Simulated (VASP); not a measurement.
# BeNi (Pm-3m) in VASP: elastic constants with PBEsol

Aim: the elastic constants of BeNi with PBEsol.

Program: VASP 6.6.1. These are calculated values, not measurements. Logs are shortened: lines on timing, memory, paths and dates and some standing lists are left out, and cuts for length are marked.

**1. The cell of the first run**

The structure is cubic, space group Pm-3m (No. 221). The conventional cell has a = 2.584 Å, b = 2.584 Å, c = 2.584 Å, α = 90.00°, β = 90.00°, γ = 90.00°. Be (site symmetry m-3m) has 8 Ni at 2.24 Å and 6 Be at 2.58 Å within 3.0 Å. Ni (site symmetry m-3m) has 8 Be at 2.24 Å and 6 Ni at 2.58 Å within 3.0 Å.

**2. Elastic constants, PBEsol**

INCAR reads:

```
SYSTEM = BeNi
  ALGO = Normal
  EDIFF = 1E-8
  ENCUT = 600
  GGA = PS
  IBRION = 6
  ISIF = 3
  ISMEAR = -1
  LASPH = .TRUE.
  LCHARG = .FALSE.
  LREAL = .FALSE.
  LWAVE = .FALSE.
  NBANDS = 13
  NELM = 60
  NFREE = 2
  NSW = 1
  POTIM = 0.015
  PREC = Accurate
  SIGMA = 0.1
```

KPOINTS reads:

```
k-points
0
G
  18 18 18
  0 0 0
```

POSCAR reads:

```
BeNi
1.0
    2.5837541396      0.0000000000      0.0000000000
    0.0000000000      2.5837541396      0.0000000000
    0.0000000000      0.0000000000      2.5837541396
Be Ni
1 1
Direct
    0.0000000000      0.0000000000      0.0000000000
    0.5000000000      0.5000000000      0.5000000000
```

Potentials or basis: VASP PAW PBE potentials, release 64 (Be, Ni).

On the command line:

```sh
$ cat potpaw_PBE.64/Be/POTCAR potpaw_PBE.64/Ni/POTCAR > POTCAR
$ mpirun -np 1 vasp_std > vasp.out
```

OUTCAR:

```text
SYSTEM = BeNi
   EDIFF = 1E-8
   ENCUT = 600
   GGA = PS
   IBRION = 6
   ISIF = 3
   ISMEAR = -1
   LASPH = .TRUE.
   LREAL = .FALSE.
   NELM = 60
   NFREE = 2
   NSW = 1
   POTIM = 0.015
   PREC = Accurate

 ion  position               nearest neighbor table
   1  0.000  0.000  0.000-   2 2.24   2 2.24   2 2.24   2 2.24   2 2.24   2 2.24   2 2.24   2 2.24

   2  0.500  0.500  0.500-   1 2.24   1 2.24   1 2.24   1 2.24   1 2.24   1 2.24   1 2.24   1 2.24

  LATTYP: Found a simple cubic cell.
 ALAT       =     2.5837541396

  Lattice vectors:

 A1 = (   2.5837541396,   0.0000000000,   0.0000000000)
 A2 = (   0.0000000000,   2.5837541396,   0.0000000000)
 A3 = (   0.0000000000,   0.0000000000,   2.5837541396)

Analysis of symmetry for initial positions (statically):
=====================================================================
 Subroutine PRICEL returns:
 Original cell was already a primitive cell.

 Routine SETGRP: Setting up the symmetry group for a
 simple cubic supercell.

 Subroutine GETGRP returns: Found 48 space group operations
 (whereof 48 operations were pure point group operations)
 out of a pool of 48 trial point group operations.

The static configuration has the point symmetry O_h .

Analysis of symmetry for dynamics (positions and initial velocities):
=====================================================================
 Subroutine PRICEL returns:
 Original cell was already a primitive cell.

 Routine SETGRP: Setting up the symmetry group for a
 simple cubic supercell.

 Subroutine GETGRP returns: Found 48 space group operations
 (whereof 48 operations were pure point group operations)
 out of a pool of 48 trial point group operations.

The dynamic configuration has the point symmetry O_h .

 Subroutine INISYM returns: Found 48 space group operations
 (whereof 48 operations are pure point group operations),
 and found     1 'primitive' translations

----------------------------------------------------------------------------------------

                                     Primitive cell

  volume of cell :      17.2486

  direct lattice vectors                    reciprocal lattice vectors
     2.583754140  0.000000000  0.000000000     0.387033729  0.000000000  0.000000000
     0.000000000  2.583754140  0.000000000     0.000000000  0.387033729  0.000000000
     0.000000000  0.000000000  2.583754140     0.000000000  0.000000000  0.387033729

  length of vectors
     2.583754140  2.583754140  2.583754140     0.387033729  0.387033729  0.387033729

  position of ions in fractional coordinates (direct lattice)
     0.000000000  0.000000000  0.000000000
     0.500000000  0.500000000  0.500000000

  ion indices of the primitive-cell ions
   primitive index   ion index
                 1           1
                 2           2

----------------------------------------------------------------------------------------

 KPOINTS: k-points

Automatic generation of k-mesh.
 Grid dimensions read from file:
 generate k-points for:   18   18   18

 Generating k-lattice:

  Cartesian coordinates                     Fractional coordinates (reciprocal lattice)
     0.021501874  0.000000000  0.000000000     0.055555556  0.000000000  0.000000000
     0.000000000  0.021501874  0.000000000     0.000000000  0.055555556  0.000000000
     0.000000000  0.000000000  0.021501874     0.000000000  0.000000000  0.055555556

  Length of vectors
     0.021501874  0.021501874  0.021501874

  Shift w.r.t. Gamma in fractional coordinates (k-lattice)
     0.000000000  0.000000000  0.000000000

 Subroutine IBZKPT returns following result:
 ===========================================

 Found    220 irreducible k-points:

 Following reciprocal coordinates:
            Coordinates               Weight
  0.000000  0.000000  0.000000      1.000000
  0.055556  0.000000  0.000000      6.000000
  0.111111  0.000000  0.000000      6.000000
  0.166667  0.000000  0.000000      6.000000
[... 59 lines left out ...]
     AMIX_MAG =   1.60;   BMIX_MAG =  1.00
  volume/ion in A,a.u.               =       8.62        58.20
  Fermi-wavevector in a.u.,A,eV,Ry     =   1.450610  2.741256 28.630331  2.104270
  Thomas-Fermi vector in A             =   2.568202
   LORBIT       =      0    0 simple, 1 ext, 2 COOP (PROOUT), +10 PAW based schemes
   GGA     = PS    functional components
   LHFCALC =     F    Hartree Fock is set to
   AEXX    =    0.0000 exact exchange contribution
   IVDW    =     0    specifies the selected vdW correction
   LEPSILON=     F    determine dielectric tensor
   LRPA    =     F    only Hartree local field effects (RPA)
 finite differences with symmetry
 non-spin polarized calculation
  energy-cutoff  :      600.00
  volume of cell :       17.25
 maximum number of plane-waves:       591
 NGX is ok and might be reduce to    24
   NGX = 11   NGY = 11   NGZ = 11

--------------------------------------- Ionic step        1  -------------------------------------------

 number of electron      12.0000003 magnetization

 Free energy of the ion-electron system (eV)
  ---------------------------------------------------
  ext. energy  EPLUGINS =         0.00000000
  ---------------------------------------------------
  free energy    TOTEN  =       -11.13112677 eV

  energy without entropy =      -11.10292777  energy(sigma->0) =      -11.11702727

------------------------ aborting loop because EDIFF is reached ----------------------------------------

  FORCE on cell =-STRESS in cart. coord.  units (eV):
  Direction    XX          YY          ZZ          XY          YZ          ZX
  --------------------------------------------------------------------------------------
  -------------------------------------------------------------------------------------
  Total        0.0211651      0.0211651      0.0211651     -0.0000000      0.0000000      0.0000000
  in kB        1.9659746      1.9659746      1.9659746     -0.0000000      0.0000000      0.0000000
  external PRESSURE =       1.9659746 kB  Pullay stress =       0.0000000 kB
[... 89 lines left out ...]
  FREE ENERGIE OF THE ION-ELECTRON SYSTEM (eV)
  ---------------------------------------------------
  free  energy   TOTEN  =       -11.1276572331 eV

  energy  without entropy=      -11.1002939925  energy(sigma->0) =      -11.11397561

[... ionic steps 4 to 14 ...]

--------------------------------------- Ionic step       15  -------------------------------------------

 number of electron      12.0000003 magnetization

------------------------ aborting loop because EDIFF is reached ----------------------------------------
[... 67 lines left out ...]
--------------------------------------- Ionic step       17  -------------------------------------------

 number of electron      12.0000004 magnetization

 Free energy of the ion-electron system (eV)
  ---------------------------------------------------
  ext. energy  EPLUGINS =         0.00000000
  ---------------------------------------------------
  free energy    TOTEN  =       -11.13031651 eV

  energy without entropy =      -11.10211834  energy(sigma->0) =      -11.11621743

 E-fermi :   9.1953     XC(G=0): -12.6541

 val. band max:        9.1904079294   @ k =   0.5000   0.1667   0.0556
 cond. band min:       9.1966332611   @ k =   0.2778   0.1111   0.5000
 fundamental gap:      0.0062253317
 Fermi energy:         9.1952898074

 k-point     1 :       0.0000    0.0000    0.0000
  band No.  band energies     occupation
      1      -1.2868      2.00000
      2       5.5282      2.00000
      3       5.5283      2.00000
      4       7.8675      2.00000
      5       7.8676      2.00000
      6       7.8676      2.00000
      7      16.2225      0.00000
      8      16.2225      0.00000
      9      16.2247      0.00000
     10      23.5867      0.00000
     11      23.5889      0.00000
     12      30.1854      0.00000
     13      37.6833      0.00000
[... 354 lines left out ...]
  band No.  band energies     occupation
      1       1.0599      2.00000
      2       5.2984      2.00000
      3       5.9105      2.00000
      4       6.9592      2.00000
      5       7.0821      2.00000
      6       7.8319      2.00000
      7      10.4785      0.00001
      8      17.7798      0.00000
      9      19.4295      0.00000
     10      25.0484      0.00000
     11      26.0189      0.00000
     12      29.0626      0.00000
     13      29.3526      0.00000

 [... further k-points ...]

------------------------ aborting loop because EDIFF is reached ----------------------------------------

  FORCE on cell =-STRESS in cart. coord.  units (eV):
  Direction    XX          YY          ZZ          XY          YZ          ZX
  --------------------------------------------------------------------------------------
  -------------------------------------------------------------------------------------
  Total        0.0216798      0.0241211      0.0241211      0.0000000      0.0000000      0.0000000
  in kB        2.0137836      2.2405444      2.2405444      0.0000000      0.0000000      0.0000000
  external PRESSURE =       2.1649575 kB  Pullay stress =       0.0000000 kB
[... 17 lines left out ...]
  FREE ENERGIE OF THE ION-ELECTRON SYSTEM (eV)
  ---------------------------------------------------
  free  energy   TOTEN  =       -11.1303165115 eV

  energy  without entropy=      -11.1021183400  energy(sigma->0) =      -11.11621743

 INTERNAL STRAIN TENSORS FROM STRAINED CELLS
 ============================================

 INTERNAL STRAIN TENSOR FOR ION    1 for displacements in x,y,z  (eV/Angst):
          X           Y           Z          XY          YZ          ZX
  --------------------------------------------------------------------------------
  x     0.00000     0.00000     0.00000     0.00000     0.00000     0.00000
  y     0.00000     0.00000     0.00000    -0.00000     0.00000     0.00000
  z     0.00000     0.00000     0.00000     0.00000     0.00000     0.00000

 INTERNAL STRAIN TENSORS FROM DISPLACED ATOMS
 ============================================

 INTERNAL STRAIN TENSOR FOR ION    1 for displacements in x,y,z  (eV/Angst):
          X           Y           Z          XY          YZ          ZX
  --------------------------------------------------------------------------------
  x     0.00000     0.00000     0.00000     0.00000     0.00000     0.00000
  y     0.00000     0.00000     0.00000     0.00000     0.00000     0.00000
  z     0.00000     0.00000     0.00000     0.00000     0.00000     0.00000

 INTERNAL STRAIN TENSOR FOR ION    2 for displacements in x,y,z  (eV/Angst):
          X           Y           Z          XY          YZ          ZX
  --------------------------------------------------------------------------------
  x     0.00000     0.00000     0.00000     0.00000     0.00000     0.00000
  y     0.00000     0.00000     0.00000     0.00000     0.00000     0.00000
  z     0.00000     0.00000     0.00000     0.00000     0.00000     0.00000

 Eigenvectors and eigenvalues of the dynamical matrix
 ----------------------------------------------------

   1 f  =   15.010565 THz    94.314164 2PiTHz  500.698566 cm-1    62.078682 meV
             X         Y         Z           dx          dy          dz
      0.000000  0.000000  0.000000     0.000000    0.931056    0.000000
      1.291877  1.291877  1.291877     0.000000   -0.364876    0.000000
[... 21 lines left out ...]
   6 f/i=    0.000191 THz     0.001199 2PiTHz    0.006364 cm-1     0.000789 meV
             X         Y         Z           dx          dy          dz
      0.000000  0.000000  0.000000    -0.336309    0.139598    0.023299
      1.291877  1.291877  1.291877    -0.858162    0.356215    0.059452

--------------------------------------------------------------------------------------------------------

 ELASTIC MODULI CONTR FROM IONIC RELAXATION (kBar)
 Direction    XX          YY          ZZ          XY          YZ          ZX
 --------------------------------------------------------------------------------
 XX           0.0000      0.0000      0.0000      0.0000      0.0000      0.0000
 YY           0.0000      0.0000      0.0000      0.0000      0.0000      0.0000
 ZZ           0.0000      0.0000      0.0000      0.0000      0.0000      0.0000
 XY           0.0000      0.0000      0.0000      0.0000      0.0000      0.0000
 YZ           0.0000      0.0000      0.0000      0.0000      0.0000      0.0000
 ZX           0.0000      0.0000      0.0000      0.0000      0.0000      0.0000
 --------------------------------------------------------------------------------

 TOTAL ELASTIC MODULI (kBar)
 Direction    XX          YY          ZZ          XY          YZ          ZX
 --------------------------------------------------------------------------------
 XX        2468.8185   1712.0540   1712.0540     -0.0000      0.0000      0.0000
 YY        1712.0540   2468.8185   1712.0540      0.0000      0.0000     -0.0000
 ZZ        1712.0540   1712.0540   2468.8185      0.0000      0.0000     -0.0000
 XY          -0.0000      0.0000      0.0000   1490.3717      0.0000      0.0000
 YZ           0.0000      0.0000      0.0000      0.0000   1490.3717      0.0000
 ZX           0.0000     -0.0000     -0.0000      0.0000      0.0000   1490.3717
 --------------------------------------------------------------------------------
```

Run time: 55 min. Hardware: 1 thread of Intel Xeon 8259CL, shared host; peak memory 0.85 GiB.

Results:

```yaml
Elastic_constants_C11_C12_C44: 247, 171, 149 GPa
Voigt_bulk_modulus: 196 GPa
Highest_phonon_frequency_at_Γ: 501 cm⁻¹
```

Phonon frequencies in cm⁻¹ (negative: imaginary):
```csv
q point,frequencies
"(0.000, 0.000, 0.000)",0 0 0 501 501 501
```

Elastic tensor in Voigt notation (GPa, in the Cartesian axes of the cell as first typed):
```
247 171 171   0   0   0
171 247 171   0   0   0
171 171 247   0   0   0
  0   0   0 149   0   0
  0   0   0   0 149   0
  0   0   0   0   0 149
```

Clamped-ion elastic tensor (GPa):
```
247 171 171   0   0   0
171 247 171   0   0   0
171 171 247   0   0   0
  0   0   0 149   0   0
  0   0   0   0 149   0
  0   0   0   0   0 149
```

Caveat: the PAW data sets were made with another functional, which shifts forces and pressure a little. Spin polarisation is off, so any magnetic state and its effect on volume and gap are missing.
